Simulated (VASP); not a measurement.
# LiHPd (P4/mmm) in VASP: notebook, part 2 of 2

VASP 6.6.1.

## 5. Single point, PBEsol

This run uses another cell than the first one, of 9.95 Å³/atom.

Input file INCAR:

```
SYSTEM = LiHPd
PREC = Accurate
ENCUT = 520
EDIFF = 1E-7
ISMEAR = 0
SIGMA = 0.1
LREAL = .False.
LASPH = .True.
NELM = 80
ALGO = Normal
ISIF = 2
LWAVE = .False.
LCHARG = .True.
GGA = PS
LELF = .True.
LVHAR = .True.
NBANDS = 14
```

Input file KPOINTS:

```
Automatic mesh
0
Gamma
  16 16 10
  0 0 0
```

Input file POSCAR:

```
LiHPd
1.0
    2.7540292851      0.0000000000      0.0000000000
    0.0000000000      2.7540292851      0.0000000000
    0.0000000000      0.0000000000      3.9375340509
Li H Pd
1 1 1
Direct
    0.5000000000      0.5000000000      0.5000000000
    0.5000000000      0.5000000000      0.0000000000
    0.0000000000      0.0000000000      0.0000000000
```

Potentials or basis: VASP PAW PBE potentials, release 64 (Li_sv, H, Pd).

Run with:

```bash
$ cat potpaw_PBE.64/Li_sv/POTCAR potpaw_PBE.64/H/POTCAR potpaw_PBE.64/Pd/POTCAR > POTCAR
$ mpirun -np 1 vasp_std > vasp.out
```

OUTCAR:

```text
SYSTEM = LiHPd
   PREC = Accurate
   ENCUT = 520
   EDIFF = 1E-7
   ISMEAR = 0
   LREAL = .False.
   LASPH = .True.
   NELM = 80
   ISIF = 2
   GGA = PS

 ion  position               nearest neighbor table
   1  0.500  0.500  0.500-   3 2.77   3 2.77   3 2.77   3 2.77   3 2.77   3 2.77   3 2.77   3 2.77

   2  0.500  0.500  0.000-   3 1.95   3 1.95   3 1.95   3 1.95
   3  0.000  0.000  0.000-   2 1.95   2 1.95   2 1.95   2 1.95   1 2.77   1 2.77   1 2.77   1 2.77
                             1 2.77   1 2.77   1 2.77   1 2.77

  LATTYP: Found a simple tetragonal cell.
 ALAT       =     2.7540292851
 C/A-ratio  =     1.4297357229
[... 603 lines left out ...]
  Direction    XX          YY          ZZ          XY          YZ          ZX
  --------------------------------------------------------------------------------------
  -------------------------------------------------------------------------------------
  Total       -0.0115160     -0.0115160     -0.0369898      0.0000000      0.0000000      0.0000000
  in kB       -0.6178015     -0.6178015     -1.9844066      0.0000000      0.0000000      0.0000000
  external PRESSURE =      -1.0733365 kB  Pullay stress =       0.0000000 kB

 VOLUME and BASIS-vectors are now :
 -----------------------------------------------------------------------------
  energy-cutoff  :      520.00
  volume of cell :       29.86
      direct lattice vectors                 reciprocal lattice vectors
     2.754029285  0.000000000  0.000000000     0.363104345  0.000000000  0.000000000
     0.000000000  2.754029285  0.000000000     0.000000000  0.363104345  0.000000000
     0.000000000  0.000000000  3.937534051     0.000000000  0.000000000  0.253966058

 POSITION                                       TOTAL-FORCE (eV/Angst)
 -----------------------------------------------------------------------------------
      1.37701      1.37701      1.96877         0.000000      0.000000      0.000000
      1.37701      1.37701      0.00000         0.000000      0.000000      0.000000
      0.00000      0.00000      0.00000         0.000000      0.000000      0.000000
 -----------------------------------------------------------------------------------
    total drift:                               -0.000000      0.000000     -0.000000

  FREE ENERGIE OF THE ION-ELECTRON SYSTEM (eV)
  ---------------------------------------------------
  free  energy   TOTEN  =       -12.5265188701 eV

  energy  without entropy=      -12.5245315841  energy(sigma->0) =      -12.52552523
```

Run time: 83 s. Hardware: 1 thread of Intel Xeon 8259CL, shared host; peak memory 0.24 GiB.

What came out:

| Item | Value |
| --- | --- |
| Free energy | -12.5265 eV |
| Band gap on the k mesh | zero (bands 7 and 8 overlap by 5.98 eV) |

Caveat: the cutoff is under 1.25 times the usual one of these potentials, so pressure, stress and relaxed cells hold a basis-set (Pulay) error; the PAW data sets were made with another functional, which shifts forces and pressure a little.

## 6. Single point, PBEsol (strain along c alone, the other axes held: +3.0 %)

Edit INCAR of step 5 so:

```diff
@@ -8,3 +8,3 @@
 LASPH = .True.
-NELM = 80
+NELM = 60
 ALGO = Normal
```

KPOINTS is that of step 5.

Edit POSCAR of step 5 so:

```diff
@@ -4,3 +4,3 @@
     0.0000000000      2.7540292851      0.0000000000
-    0.0000000000      0.0000000000      3.9375340509
+    0.0000000000      0.0000000000      4.0556600724
 Li H Pd
```

Potentials or basis: VASP PAW PBE potentials, release 64 (Li_sv, H, Pd).

Run with:

```bash
$ cat potpaw_PBE.64/Li_sv/POTCAR potpaw_PBE.64/H/POTCAR potpaw_PBE.64/Pd/POTCAR > POTCAR
$ mpirun -np 1 vasp_std > vasp.out
```

OUTCAR:

```text
SYSTEM = LiHPd
   PREC = Accurate
   ENCUT = 520
   EDIFF = 1E-7
   ISMEAR = 0
   LREAL = .False.
   LASPH = .True.
   NELM = 60
   ISIF = 2
   GGA = PS

 ion  position               nearest neighbor table
   1  0.500  0.500  0.500-   3 2.81   3 2.81   3 2.81   3 2.81   3 2.81   3 2.81   3 2.81   3 2.81

   2  0.500  0.500  0.000-   3 1.95   3 1.95   3 1.95   3 1.95
   3  0.000  0.000  0.000-   2 1.95   2 1.95   2 1.95   2 1.95   1 2.81   1 2.81   1 2.81   1 2.81
                             1 2.81   1 2.81   1 2.81   1 2.81

  LATTYP: Found a simple tetragonal cell.
 ALAT       =     2.7540292851
 C/A-ratio  =     1.4726277946

  Lattice vectors:

 A1 = (   2.7540292851,   0.0000000000,   0.0000000000)
 A2 = (   0.0000000000,   2.7540292851,   0.0000000000)
 A3 = (   0.0000000000,   0.0000000000,   4.0556600724)

Analysis of symmetry for initial positions (statically):
=====================================================================
 Subroutine PRICEL returns:
 Original cell was already a primitive cell.

 Routine SETGRP: Setting up the symmetry group for a
 simple tetragonal supercell.

 Subroutine GETGRP returns: Found 16 space group operations
 (whereof 16 operations were pure point group operations)
 out of a pool of 16 trial point group operations.

The static configuration has the point symmetry D_4h.

Analysis of symmetry for dynamics (positions and initial velocities):
=====================================================================
 Subroutine PRICEL returns:
 Original cell was already a primitive cell.

 Routine SETGRP: Setting up the symmetry group for a
 simple tetragonal supercell.

 Subroutine GETGRP returns: Found 16 space group operations
 (whereof 16 operations were pure point group operations)
 out of a pool of 16 trial point group operations.

The dynamic configuration has the point symmetry D_4h.

 Subroutine INISYM returns: Found 16 space group operations
 (whereof 16 operations are pure point group operations),
 and found     1 'primitive' translations

----------------------------------------------------------------------------------------

                                     Primitive cell

  volume of cell :      30.7609

  direct lattice vectors                    reciprocal lattice vectors
     2.754029285  0.000000000  0.000000000     0.363104345  0.000000000  0.000000000
     0.000000000  2.754029285  0.000000000     0.000000000  0.363104345  0.000000000
     0.000000000  0.000000000  4.055660072     0.000000000  0.000000000  0.246568988

  length of vectors
     2.754029285  2.754029285  4.055660072     0.363104345  0.363104345  0.246568988

  position of ions in fractional coordinates (direct lattice)
     0.500000000  0.500000000  0.500000000
     0.500000000  0.500000000  0.000000000
     0.000000000  0.000000000  0.000000000

  ion indices of the primitive-cell ions
   primitive index   ion index
                 1           1
                 2           2
                 3           3

----------------------------------------------------------------------------------------

 KPOINTS: Automatic mesh

Automatic generation of k-mesh.
 Grid dimensions read from file:
 generate k-points for:   16   16   10
[... 47 lines left out ...]
   number of dos      NEDOS =    301   number of ions     NIONS =      3
   total plane-waves  NPLWV =  12000
   dimension x,y,z NGX =    20 NGY =   20 NGZ =   30
   dimension x,y,z NGXF=    40 NGYF=   40 NGZF=   60
   ions per type =               1   1   1
   NGX,Y,Z   is equivalent  to a cutoff of  12.07, 12.07, 12.30 a.u.
   NGXF,Y,Z  is equivalent  to a cutoff of  24.15, 24.15, 24.59 a.u.
 SYSTEM =  LiHPd
   PREC   = accura    normal or accurate (medium, high low for compatibility)
   ISTART =      0    job   : 0-new  1-cont  2-samecut
   ICHARG =      2    charge: 1-file 2-atom 10-const
   ISPIN  =      1    spin polarized calculation?
   LNONCOLLINEAR =      F non collinear calculations
   LSORBIT =      F    spin-orbit coupling
   LASPH  =      T    aspherical Exc in radial PAW
   ENCUT  =  520.0 eV  38.22 Ry    6.18 a.u.   5.12  5.12  7.54*2*pi/ulx,y,z
   NELM   =     60;   NELMIN=  2; NELMDL= -5     # of ELM steps
   EDIFF  = 0.1E-06   stopping-criterion for ELM
   LREAL  =      F    real-space projection
   EDIFFG = 0.1E-05   stopping-criterion for IOM
   NSW    =      0    number of steps for IOM
   IBRION =     -1    ionic relax: 0-MD 1-quasi-New 2-CG
   NFREE  =      0    steps in history (QN), initial steepest desc. (CG)
   ISIF   =      2    stress and relaxation
   ISYM   =      2    0-nonsym 1-usesym 2-fastsym
   POTIM  = 0.5000    time-step for ionic-motion
   TEBEG  =    0.0;   TEEND  =   0.0 temperature during run
   PSTRESS=    0.0 pullay stress
   NELECT =      14.0000    total number of electrons
   NUPDOWN=      -1.0000    fix difference up-down
   EMIN   =  10.00;   EMAX   =-10.00  energy-range for DOS
   EFERMI =   0.00;   METHOD = LEGACY
   ISMEAR =     0;   SIGMA  =   0.10  broadening in eV -4-tet -1-fermi 0-gaus
   EFERMI_NEDOS =   21; number of points for ismear=-14 and -15
   IALGO  =     38    algorithm
   IMIX   =      4    mixing-type and parameters
     AMIX     =   0.40;   BMIX     =  1.00
     AMIX_MAG =   1.60;   BMIX_MAG =  1.00
  volume/ion in A,a.u.               =      10.25        69.19
  Fermi-wavevector in a.u.,A,eV,Ry     =   1.259267  2.379670 21.575498  1.585754
  Thomas-Fermi vector in A             =   2.392836
   LORBIT       =      0    0 simple, 1 ext, 2 COOP (PROOUT), +10 PAW based schemes
   GGA     = PS    functional components
   LHFCALC =     F    Hartree Fock is set to
   AEXX    =    0.0000 exact exchange contribution
   IVDW    =     0    specifies the selected vdW correction
   LEPSILON=     F    determine dielectric tensor
   LRPA    =     F    only Hartree local field effects (RPA)
 non-spin polarized calculation
 Gauss-broadening in eV      SIGMA  =   0.10
  energy-cutoff  :      520.00
  volume of cell :       30.76
 maximum number of plane-waves:       846
   NGX = 11   NGY = 11   NGZ = 15

 number of electron      14.0000016 magnetization

 Free energy of the ion-electron system (eV)
  ---------------------------------------------------
  ext. energy  EPLUGINS =         0.00000000
  ---------------------------------------------------
  free energy    TOTEN  =       -12.51849111 eV

  energy without entropy =      -12.51630786  energy(sigma->0) =      -12.51739949

 E-fermi :   6.1202     XC(G=0): -10.8911

 val. band max:        6.1105096188   @ k =   0.3750   0.0000   0.4000
 cond. band min:       6.1223622829   @ k =   0.0625   0.0000   0.2000
 fundamental gap:      0.0118526641
 Fermi energy:         6.1201570162

 k-point     1 :       0.0000    0.0000    0.0000
  band No.  band energies     occupation
      1     -39.2253      2.00000
      2      -3.2435      2.00000
      3       1.1698      2.00000
      4       1.7878      2.00000
      5       4.1279      2.00000
      6       4.1279      2.00000
      7       4.5643      2.00000
      8       6.9984      0.00000
      9      11.2711      0.00000
     10      16.7365      0.00000
     11      16.7365      0.00000
     12      20.5112      0.00000
     13      21.5234      0.00000
     14      24.6440      0.00000
[... 377 lines left out ...]
      1     -39.2006      2.00000
      2       0.0085      2.00000
      3       1.6526      2.00000
      4       1.9416      2.00000
      5       2.6848      2.00000
      6       4.0145      2.00000
      7       4.0624      2.00000
      8       7.3158      0.00000
      9      12.3083      0.00000
     10      13.9727      0.00000
     11      14.3880      0.00000
     12      16.1927      0.00000
     13      20.2129      0.00000
     14      20.9724      0.00000

 [... further k-points ...]

------------------------ aborting loop because EDIFF is reached ----------------------------------------

  FORCE on cell =-STRESS in cart. coord.  units (eV):
  Direction    XX          YY          ZZ          XY          YZ          ZX
  --------------------------------------------------------------------------------------
  -------------------------------------------------------------------------------------
  Total       -0.1790622     -0.1790622     -0.5880401      0.0000000      0.0000000      0.0000000
  in kB       -9.3264385     -9.3264385    -30.6280152      0.0000000      0.0000000      0.0000000
  external PRESSURE =     -16.4269641 kB  Pullay stress =       0.0000000 kB

 VOLUME and BASIS-vectors are now :
 -----------------------------------------------------------------------------
  energy-cutoff  :      520.00
  volume of cell :       30.76
      direct lattice vectors                 reciprocal lattice vectors
     2.754029285  0.000000000  0.000000000     0.363104345  0.000000000  0.000000000
     0.000000000  2.754029285  0.000000000     0.000000000  0.363104345  0.000000000
     0.000000000  0.000000000  4.055660072     0.000000000  0.000000000  0.246568988

 POSITION                                       TOTAL-FORCE (eV/Angst)
 -----------------------------------------------------------------------------------
      1.37701      1.37701      2.02783         0.000000      0.000000      0.000000
      1.37701      1.37701      0.00000         0.000000      0.000000      0.000000
      0.00000      0.00000      0.00000         0.000000      0.000000      0.000000
 -----------------------------------------------------------------------------------
    total drift:                                0.000000      0.000000     -0.000000

  FREE ENERGIE OF THE ION-ELECTRON SYSTEM (eV)
  ---------------------------------------------------
  free  energy   TOTEN  =       -12.5184911131 eV

  energy  without entropy=      -12.5163078571  energy(sigma->0) =      -12.51739949
```

OSZICAR:

```text
N       E                     dE             d eps       ncg     rms          rms(c)
DAV:   1     0.628289206681E+02    0.62829E+02   -0.64004E+03  7576   0.986E+02
DAV:   2    -0.914922768424E+01   -0.71978E+02   -0.66705E+02  9360   0.219E+02
DAV:   3    -0.131193070469E+02   -0.39701E+01   -0.39290E+01 13224   0.401E+01
DAV:   4    -0.131842073914E+02   -0.64900E-01   -0.64847E-01  8826   0.539E+00
DAV:   5    -0.131853921848E+02   -0.11848E-02   -0.11848E-02 10014   0.512E-01    0.848E+00
DAV:   6    -0.126546364219E+02    0.53076E+00   -0.46057E+00  8514   0.155E+01    0.350E+00
DAV:   7    -0.125348977318E+02    0.11974E+00   -0.49079E-01  8220   0.531E+00    0.188E+00
DAV:   8    -0.125193510326E+02    0.15547E-01   -0.14622E-02 10338   0.793E-01    0.396E-01
DAV:   9    -0.125185633268E+02    0.78771E-03   -0.41098E-03  8648   0.480E-01    0.947E-02
DAV:  10    -0.125184985402E+02    0.64787E-04   -0.21487E-04  9174   0.112E-01    0.178E-02
DAV:  11    -0.125184912128E+02    0.73275E-05   -0.15225E-05  9060   0.280E-02    0.680E-03
DAV:  12    -0.125184911131E+02    0.99663E-07   -0.69824E-07  9284   0.626E-03
   1 F= -.12518491E+02 E0= -.12517399E+02  d E =-.218326E-02
```

Wall time 1.7 min (1 thread of Intel Xeon 8259CL, shared host); peak memory 0.24 GiB.

Results:

* Free energy: -12.5185 eV
* Band gap on the k mesh: zero (bands 7 and 8 overlap by 5.97 eV)

Caveat: the cell differs from its parent crystal (strain along c alone, the other axes held: +3.0 %); the cutoff is under 1.25 times the usual one of these potentials, so pressure, stress and relaxed cells hold a basis-set (Pulay) error; the PAW data sets were made with another functional, which shifts forces and pressure a little.

## 7. Summary

```csv
cell,gap on the mesh (eV)
"a = 2.754, b = 2.754, c = 3.819 Å, 3 atoms",none
"a = 2.754, b = 2.754, c = 3.859 Å, 3 atoms",none
"a = 2.754, b = 2.754, c = 3.898 Å, 3 atoms",none
"a = 2.754, b = 2.754, c = 3.938 Å, 3 atoms",none
"a = 2.754, b = 2.754, c = 4.056 Å, 3 atoms",none
```

Alike in all rows: task single point; level PBEsol; potentials or basis VASP PAW PBE potentials, release 64 (Li_sv, H, Pd); no spin polarisation; k mesh 16 × 16 × 10; cutoff (eV) 520; smearing gaussian 0.1 eV.

Caveats: the cutoff is under 1.25 times the usual one of these potentials, so pressure, stress and relaxed cells hold a basis-set (Pulay) error; the PAW data sets were made with another functional, which shifts forces and pressure a little.

Absolute energies hang on the potentials; compare differences alone.
